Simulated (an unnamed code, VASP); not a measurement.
# Fe2CoO4: VASP beside the unnamed code, part 2 of 2

Aim: how closely do two programs agree when they are given the same cell, functional and k mesh? The cell is taken from a series of VASP runs on this material, whose earlier steps may have relaxed, scaled or displaced it; both programs get it as it stands.

VASP 6.6.1 and the unnamed code.

So far: The starting structure; VASP: single point, PBE, DFT+U.

In doubt: warnings of the run leave room for a lower electronic state, so energies may not be the lowest and differences between runs may mislead.

### Step 3. The unnamed code: single point, PBE, DFT+U

Level of this step: the unnamed code beside VASP: Kohn-Sham DFT, plane waves, PBE, DFT+U (unnamed code).

The unnamed code runs on its default PAW (the set named soft_2) files.

The same cell, functional, mesh and smearing now go to the unnamed code, which takes its cutoff from its data sets.

input.yaml reads:

```yaml
crystal:
  lattice:
    - [0.0, 4.22318801, 4.22318801]
    - [4.22318801, 0.0, 4.22318801]
    - [4.22318801, 4.22318801, 0.0]
  atoms:
    - { symbol: Fe, position: [0.625, 0.625, 0.125], spin: 4.0 }
    - { symbol: Fe, position: [0.625, 0.125, 0.625], spin: 4.0 }
    - { symbol: Fe, position: [0.125, 0.625, 0.625], spin: 4.0 }
    - { symbol: Fe, position: [0.625, 0.625, 0.625], spin: -4.0 }
    - { symbol: Co, position: [0.25, 0.25, 0.25], spin: 3.0 }
    - { symbol: Co, position: [0.0, 0.0, 0.0], spin: 3.0 }
    - { symbol: O, position: [0.8657776, 0.8657776, 0.4026672] }
    - { symbol: O, position: [0.8657776, 0.4026672, 0.8657776] }
    - { symbol: O, position: [0.4026672, 0.8657776, 0.8657776] }
    - { symbol: O, position: [0.8657776, 0.8657776, 0.8657776] }
    - { symbol: O, position: [0.3842224, 0.3842224, 0.8473328] }
    - { symbol: O, position: [0.3842224, 0.8473328, 0.3842224] }
    - { symbol: O, position: [0.8473328, 0.3842224, 0.3842224] }
    - { symbol: O, position: [0.3842224, 0.3842224, 0.3842224] }
hamiltonian:
  xc: pbe
  pseudopotentials: { kind: paw }
  hubbard:
    sites:
      - { species: Fe, l: d, u_eff: 4.5 }
      - { species: Co, l: d, u_eff: 3.5 }
magnetization:
  spin_polarized: true
kpoints:
  mp_grid: { grid: [6, 6, 6] }
scf:
  occupations: { method: fermi_dirac, width: 0.1 }
  n_extra_bands: 20
output:
  forces: true
  stress: true
  eigenvalues: true
```

Started as:

```bash
$ dft run input.yaml --threads 4 --pin off --max-ram 9216MiB --backend cpu --events-out ev --progress --plain --runs-dir out
```

Numbers of over 12 decimals in the logs are rounded to 6 here.

The program printed:

```text
Warning: the band count 93 (scf.n_extra_bands) hosts the net moment |M| = 14.0000 μB (N_el = 146) but caps the reachable moment at 2·n_bands − N_el = 40.0000 μB, below the 101 bands that the automatic rule leaves for it — a moment growing past the seed, or the majority channel's smearing tail, pins there with fewer empty majority states than that count leaves; raise or omit scf.n_extra_bands unless the cap is intended
Fe: projections on atomic orbitals take those of the free atom [Ne] 3s2 3p6 3d6 4s2, of charge +0.00 (hamiltonian.pseudopotentials.projection_atoms); the dataset's partial waves leave at most 1.1e-6 of an orbital's norm unspanned inside its sphere
Co: projections on atomic orbitals take those of the free atom [Ne] 3s2 3p6 3d7 4s2, of charge +0.00 (hamiltonian.pseudopotentials.projection_atoms); the dataset's partial waves leave at most 1.4e-6 of an orbital's norm unspanned inside its sphere
O: projections on atomic orbitals take those of the free atom [He] 2s2 2p4, of charge +0.00 (hamiltonian.pseudopotentials.projection_atoms); the dataset's partial waves leave at most 1.9e-8 of an orbital's norm unspanned inside its sphere
scf.n_extra_bands = 20 over 73 filled bands (N_el = 146.0): the run solves 93 bands
Engine: dft, aarch64-unknown-linux-gnu
Pseudopotentials: kind: paw
Pseudopotential: Fe, paw, valence charge 16, recommended cutoff 420 eV (normal), Fe.paw
Pseudopotential: Co, paw, valence charge 17, recommended cutoff 420 eV (normal), Co.paw
Pseudopotential: O, paw, valence charge 6, recommended cutoff 420 eV (normal), O.paw
Functional definition: PBE
  parameter kappa = 0.804
  parameter beta = 0.066725
  exchange = pbe_x(kappa = kappa, mu = beta*pi^2/3)
  correlation = pbe_c(beta = beta)
Crystal: 14 atoms, lattice volume = 150.644 Å³
Basis set: ecut = 420 eV, 2891 PW (Γ), exchange–correlation on 80×80×80 points (8 copies of the dense FFT grid, shifted against one another)
Bands: 93, of which v1, the nominal top of the filled ones, is band 73 counted from 1 (72 counted from 0)
Symmetry: 12 space group operations
Space group: R-3m (ITA 166), of the structure as read, at distance tolerance 5.3e-5 Å
Magnetic group: BNS 166.97 (UNI 1327), of the structure as read, at distance tolerance 5.3e-5 Å
k-points: 32 of 216
Non-local potential: Fe, projectors of the file, l = 0: 3, l = 1: 2, l = 2: 3, l = 3: 1
Non-local potential: Co, projectors of the file, l = 0: 3, l = 1: 2, l = 2: 3, l = 3: 1
Non-local potential: O, projectors of the file, l = 0: 2, l = 1: 2, l = 2: 1
PAW form: soft (Blöchl's): semilocal exchange-correlation on the pseudo side does not see the compensation charge
PAW one-centre angular grid: Fe, 590 points (default); XC on 64 Gauss nodes
PAW one-centre angular grid: Co, 590 points (default); XC on 64 Gauss nodes
PAW one-centre angular grid: O, 110 points (default); XC on 64 Gauss nodes
Initial density: superposition of atomic densities (chi_scale 0.1, normalization cell, long waves kept (reshape's long-wave potential 0.00 eV rms))
Starting moments: Σ|m| = 22 μB on 6 of 14 sites
Initial wavefunctions: pseudopotential atomic-orbital guess
Functional: x = pbe(κ = 0.804, μ = 0.219515), c = pbe(β = 0.066725)
SCF iter   1: F=—  HF=-32700.658378 eV  |F-HF|=—  |Δ(HF+E_count)|=         —  Δρ=2.52e-1 (↑6.46e-2 ↓2.52e-1)  dr2=1.17e2  dr2_m=1.55e1  M=10.211 μB ∫|m|=18.058 μB  β_m=0.30  ethr=3.10e-3  ⟨swp⟩=5.8  Hψ=18783  notcnv=0  defer=16
preconditioner: auto → Kerker (q_TF=auto, 2.714 Å⁻¹)  [metal: Δε(μ)=0.007 eV  Ē_g=10.235 eV  σ=0.100 eV  W_gap=0.02  n_scr=58 (ndim 8)  ℏωp=29.9 eV  f_vac=0.000  D(μ)=11.15/eV (n_scr^D=136)]
spin=Collinear: Kerker preconditioning applied to the charge; magnetization (m = ρ↑ − ρ↓) channel mixes plain (no charge-response kernel on spin).
SCF iter   2: F=—  HF=-32700.393586 eV  |F-HF|=—  |Δ(HF+E_count)|=   2.65e-1  Δρ=2.58e-1 (↑6.25e-2 ↓2.58e-1)  dr2=1.15e2  dr2_m=1.89e1  M=16.605 μB ∫|m|=24.029 μB  β_m=0.30  ethr=3.10e-3  ⟨swp⟩=3.2  Hψ=13713  notcnv=0  defer=300
SCF iter   3: F=—  HF=-32695.004993 eV  |F-HF|=—  |Δ(HF+E_count)|=    5.39e0  Δρ=5.49e-2 (↑4.91e-2 ↓5.49e-2)  dr2=3.74e0  dr2_m=2.53e0  M=16.007 μB ∫|m|=24.321 μB  β_m=1.00  ethr=3.10e-3  ⟨swp⟩=3.0  Hψ=13315  notcnv=0  defer=138
SCF iter   4: F=—  HF=-32695.574221 eV  |F-HF|=—  |Δ(HF+E_count)|=   5.69e-1  Δρ=4.13e-2 (↑2.21e-2 ↓4.13e-2)  dr2=3.08e0  dr2_m=5.89e-1  M=15.999 μB ∫|m|=24.386 μB  β_m=0.30  ethr=2.56e-3  ⟨swp⟩=2.5  Hψ=9152  notcnv=0  defer=158
SCF iter   5: F=—  HF=-32697.981143 eV  |F-HF|=—  |Δ(HF+E_count)|=    2.41e0  Δρ=8.14e-2 (↑2.49e-2 ↓8.14e-2)  dr2=1.56e1  dr2_m=1.23e0  M=15.994 μB ∫|m|=24.179 μB  β_m=0.30  ethr=2.11e-3  ⟨swp⟩=3.0  Hψ=10662  notcnv=0  defer=158
SCF iter   6: F=—  HF=-32697.770087 eV  |F-HF|=—  |Δ(HF+E_count)|=   2.11e-1  Δρ=2.20e-2 (↑1.94e-2 ↓2.20e-2)  dr2=3.30e-1  dr2_m=4.71e-1  M=15.989 μB ∫|m|=24.227 μB  β_m=0.30  ethr=2.11e-3  ⟨swp⟩=2.0  Hψ=9202  notcnv=0  defer=189
SCF iter   7: F=—  HF=-32698.656230 eV  |F-HF|=—  |Δ(HF+E_count)|=   8.86e-1  Δρ=3.13e-2 (↑9.44e-3 ↓3.13e-2)  dr2=8.31e-1  dr2_m=5.40e-1  M=15.997 μB ∫|m|=24.435 μB  β_m=0.30  ethr=2.26e-4  ⟨swp⟩=2.1  Hψ=10110  notcnv=0  defer=188
[...]
SCF 1 converged in 20 iterations: F = -32699.720774 eV  dr2 = 5.39e-8
  greatest PAW one-centre occupation: 1.003 electrons in one spin orbital (limit 2), on the Co atom at site 5 (counted from 0), in its partial waves of l = 1
Symmetry: 2 space group operations
k-points: 68 of 216 (time reversal used)
Initial density: read from a saved state, or passed on in memory by an earlier SCF of this step, an earlier step, the calling program or the single point that the run made first
Starting moments: Σ|m| = 22 μB on 6 of 14 sites; this step starts from the density that it was given
Initial wavefunctions: those read from a saved state, or passed on in memory by an earlier step or the calling program
iter 1 solved again at ethr=3.70e-11 eV; its pass at ethr=6.85e-7 eV (dr2=5.40e-8 eV) is discarded
SCF iter   1: F=—  HF=-32699.720774 eV  |F-HF|=—  |Δ(HF+E_count)|=         —  Δρ=3.54e-6 (↑2.13e-6 ↓3.54e-6)  dr2=5.40e-8  dr2_m=2.23e-9  M=16.000 μB ∫|m|=24.476 μB  ethr=3.70e-11  ⟨swp⟩=1.0  Hψ=49656  notcnv=0
preconditioner: auto → Resta (q_TF=auto, 2.714 Å⁻¹)  ε∞=8.5  [insulator: Δε(μ)=1.460 eV  Ē_g=10.938 eV  σ=0.100 eV  W_gap=1.00  n_scr=58 (ndim 8)  ℏωp=29.9 eV  f_vac=0.045  D(μ)=0.01/eV (n_scr^D=0)  ε∞_Penn≈8.5]
spin=Collinear: Resta preconditioning applied to the charge; magnetization (m = ρ↑ − ρ↓) channel mixes plain (no charge-response kernel on spin).
SCF iter   2: F=—  HF=-32699.711989 eV  |F-HF|=—  |Δ(HF+E_count)|=   8.78e-3  Δρ=6.99e-4 (↑2.58e-4 ↓6.99e-4)  dr2=6.68e-4  dr2_m=9.02e-5  M=16.000 μB ∫|m|=24.476 μB  ethr=6.85e-7  ⟨swp⟩=1.0  Hψ=44645  notcnv=0
SCF iter   3: F=—  HF=-32699.720690 eV  |F-HF|=—  |Δ(HF+E_count)|=   8.70e-3  Δρ=2.24e-4 (↑2.24e-4 ↓2.14e-4)  dr2=1.94e-4  dr2_m=5.40e-6  M=16.000 μB ∫|m|=24.477 μB  ethr=6.85e-7  ⟨swp⟩=1.0  Hψ=31670  notcnv=0
SCF iter   4: F=—  HF=-32699.720772 eV  |F-HF|=—  |Δ(HF+E_count)|=   8.24e-5  Δρ=3.58e-5 (↑3.05e-5 ↓3.58e-5)  dr2=3.51e-6  dr2_m=1.41e-7  M=16.000 μB ∫|m|=24.476 μB  ethr=1.79e-7  ⟨swp⟩=1.0  Hψ=25861  notcnv=0
an SCF along what the orbitals of the run's state read of its open shells (or to have them read: on a GPU, or by another smearing), with 10 of the crystal's symmetry operations given up (68 k-points in place of 32), reached no lower state that the run goes on to. This is no proof of a minimum
WARN: an SCF from ferrimagnetic starting moments (-4.22, -4.22, -4.22, -4.17, 3.00, 3.00, 0.00, 0.00, 0.00, 0.00, 0.00, 0.00, 0.00, 0.00 Bohr magnetons, atom by atom) was not made, by what the run has read of turns of its moments that order reads lower: the deck asks for what bars it, or types moments that do (magnetization.spin_polarized, in the input reference, names some of the keys), or the run goes by scf.lower_state_search: light, the default, which as a rule tries one only behind a close that has lost an order of both signs, or on which an open d or half-filled 4f shell of a PAW file has lost a moment that was set nearer to Hund's than to what is left; [rest of the remark cut]
SCF converged after 20 iterations
Magnetization: 15.9995 μB (80.9998 up, 65.0002 down)
Absolute magnetization: 24.4786 μB (∫|ρ↑−ρ↓|, with the PAW one-centre terms)
Spin contamination: 4.7769 ħ² per cell (⟨S²⟩ above its minimum at these occupations)
Per-site moments (μB) at R_I (Å): [(3.960719, 0.840130), (3.960719, 0.840130), (3.960719, 0.840130), (-3.905160, 0.840130), (2.487151, 0.809991), (2.487151, 0.809991), (0.146326, 0.809991), (0.146326, 0.809991), (0.146326, 0.809991), (0.327142, 0.809991), (0.146326, 0.809991), (0.146326, 0.809991), (0.146326, 0.809991), (0.327142, 0.809991)]
Free energy (F): -32699.720774 eV
Harris-Foulkes:  -32699.720774 eV  (|F-HF|=1.63e-8)
Internal energy: -32699.720221 eV  (E = F + TS)
E sigma→0 (E₀):  -32699.720497 eV
Entropy (-TS):   -0.000554 eV (-0.040 meV/atom)
Fermi energy:    11.194946 eV
--- Per-component energies (eV) ---
  E_band       = -2198.036999
  E_kinetic    = 3622.431517
  E_local      = -20234.892135  (includes V_loc(G=0)·N_el)
  E_nonlocal   = 2216.492733
  E_hartree    = 8227.989612
  E_xc         = -1357.890237
  E_vxc        = -1741.262702  (∫ρ·V_xc dr)
  E_hubbard    = 7.041419  (on-site DFT+U / exact-exchange correction)
  E_vhub       = -63.486519  (the Hubbard potential's part of the band-sum identity)
  E_paw        = -9765.465842  (= ΣΔE_a)
  E_vpaw       = -2453.330776  (= ΣTr[D̂ρ^β])
  E_aug_tail   = 0.022286  (compensation charges beyond the density's cutoff)
  E_ewald      = -15415.449574
  E_smearing   = -0.000554  (= −TS)
  E_closure    = -0.000000  (closes the sum)
  Σ components = -32699.720774   (vs F -32699.720774, Δ=0.00e0)
--- Forces (eV/Å), atoms counted from 1 ---
  atom   1  Fe     0.00000000     0.00000000    -0.00000000
  atom   2  Fe     0.00000000     0.00000000    -0.00000000
  atom   3  Fe    -0.00000000    -0.00000000     0.00000000
  atom   4  Fe     0.00000000    -0.00000000     0.00000000
  atom   5  Co    -0.08843364    -0.08843364    -0.08843364
  atom   6  Co     0.08843364     0.08843364     0.08843364
  atom   7  O      0.10335599     0.10335599    -0.27447718
  atom   8  O      0.10335599    -0.27447718     0.10335599
  atom   9  O     -0.27447718     0.10335599     0.10335599
  atom  10  O     -0.17765560    -0.17765560    -0.17765560
  atom  11  O     -0.10335599    -0.10335599     0.27447718
  atom  12  O     -0.10335599     0.27447718    -0.10335599
  atom  13  O      0.27447718    -0.10335599    -0.10335599
  atom  14  O      0.17765560     0.17765560     0.17765560
  max |Σ_I F_I| component: 2.78e-17 eV/Å
--- Stress (GPa, compression-positive) ---
        7.971524       0.190608       0.190608
        0.190608       7.971524       0.190608
        0.190608       0.190608       7.971524
  P = ⅓ Tr σ = 7.9715 GPa (79.715 kbar)
--- Band table (eV; the first three rows and the last of 64) ---
  k-point 0 ↑: bands = [... 69 lower, 8.0900, 8.1693, 8.1693, 9.7050, 9.7416, 9.7416, 10.0674, 10.0837, ... 16 higher]
  k-point 1 ↑: bands = [... 69 lower, 8.0558, 8.2886, 8.2912, 9.3576, 9.6532, 9.6784, 9.8959, 10.0236, ... 16 higher]
  k-point 2 ↑: bands = [... 69 lower, 8.0899, 8.4526, 8.6157, 8.6711, 9.4432, 9.4659, 9.5059, 9.8218, ... 16 higher]
  k-point 31 ↓: bands = [... 69 lower, 12.4939, 12.6906, 12.7066, 12.7701, 12.7701, 13.0580, 13.0708, 13.0708, ... 16 higher]
Occupation matrices written to <dir>
```

Run time: 3.5 min. Hardware: 4 threads of Arm Neoverse V1, shared host; peak memory 5.7 GiB.

Reading the cycles: dr2 is the Hartree energy of the density residual (eV), the measure of convergence; HF is the Harris–Foulkes estimate of the energy, which meets the free energy F at convergence.

The run ends at a pressure of 7.97 GPa, with forces up to 0.31 eV/Å.

### Step 4. Comparison

Known differences besides the potentials themselves: U acts on the PAW sphere in VASP and on atomic orbitals in the unnamed code, so only states and trends compare; the data sets hold 146 valence electrons in the unnamed code (default PAW (the set named soft_2) files) and 98 in VASP; the cutoff is 420 eV in the unnamed code and 480 eV in VASP (PREC = Normal); site moments are counted in spheres of each program's own size. Total energies have different zeros and are not compared.

Compared:

| quantity | unnamed code | VASP | difference |
| --- | --- | --- | --- |
| pressure (GPa) | 7.97 | 3.02 | +4.95 |
| pressure without the unnamed code's Pulay correction (GPa) | 7.28 | 3.02 | +4.26 |
| gap on the k mesh (eV) | 1.460 | 1.576 | -0.117 |
| total moment (μB) | 16.00 | 16.00 | 0.00 |
| moment on Fe1 (μB) | 3.96 | 4.32 | -0.36 |
| moment on Fe2 (μB) | 3.96 | 4.32 | -0.36 |
| moment on Fe3 (μB) | 3.96 | 4.32 | -0.36 |
| moment on Fe4 (μB) | -3.90 | -4.24 | +0.34 |
| moment on Co5 (μB) | 2.49 | 2.75 | -0.26 |
| moment on Co6 (μB) | 2.49 | 2.75 | -0.26 |
| moment on O10 (μB) | 0.33 | 0.30 | +0.02 |
| moment on O14 (μB) | 0.33 | 0.30 | +0.02 |

Forces on 7 of the 14 atoms, those with the largest forces and the largest differences (eV/Å; atoms numbered as in POSCAR):

| atom | unnamed code x, y, z | VASP x, y, z |
| --- | --- | --- |
| O7 | 0.103, 0.103, -0.274 | 0.196, 0.196, -0.341 |
| O8 | 0.103, -0.274, 0.103 | 0.196, -0.341, 0.196 |
| O9 | -0.274, 0.103, 0.103 | -0.341, 0.196, 0.196 |
| O10 | -0.178, -0.178, -0.178 | -0.264, -0.264, -0.264 |
| O11 | -0.103, -0.103, 0.274 | -0.196, -0.196, 0.341 |
| O12 | -0.103, 0.274, -0.103 | -0.196, 0.341, -0.196 |
| O14 | 0.178, 0.178, 0.178 | 0.264, 0.264, 0.264 |

The forces differ by 65 meV/Å r.m.s., which is 32.9 % of the r.m.s. force of 0.20 eV/Å (both taken over all components). A gap on the mesh is an upper bound, since the band edges may lie between its points. VASP's last cycles still show a density residual of 3e-03, so its state may not be settled. The unnamed code's pressure holds a Pulay correction of 0.69 GPa; VASP's holds none.

### Step 5. What came out

| Item | Value |
| --- | --- |
| r.m.s. force difference (single point, PBE, DFT+U) | 65 meV/Å |
| difference in pressure (single point, PBE, DFT+U) | 5.0 GPa |
| difference in gap on the k mesh (single point, PBE, DFT+U) | -0.12 eV |

**Reading.** The r.m.s. force difference is 65 meV/Å (single point, PBE, DFT+U). How closely two codes agree says nothing of how well the functional describes the real material.

[Lines on the potential files, build, host, timing and source positions are cut from VASP's logs without a mark.]

[Logs are printed without paths, hosts, clocks, repeated set-up lines and the standing remarks that a program may print on its own settings, such as how far it seeks lower states.]

[Hosts, paths, dates, database ids (printed as entryN), source tags and the programs' standing remarks are cut or masked in the printed files.]
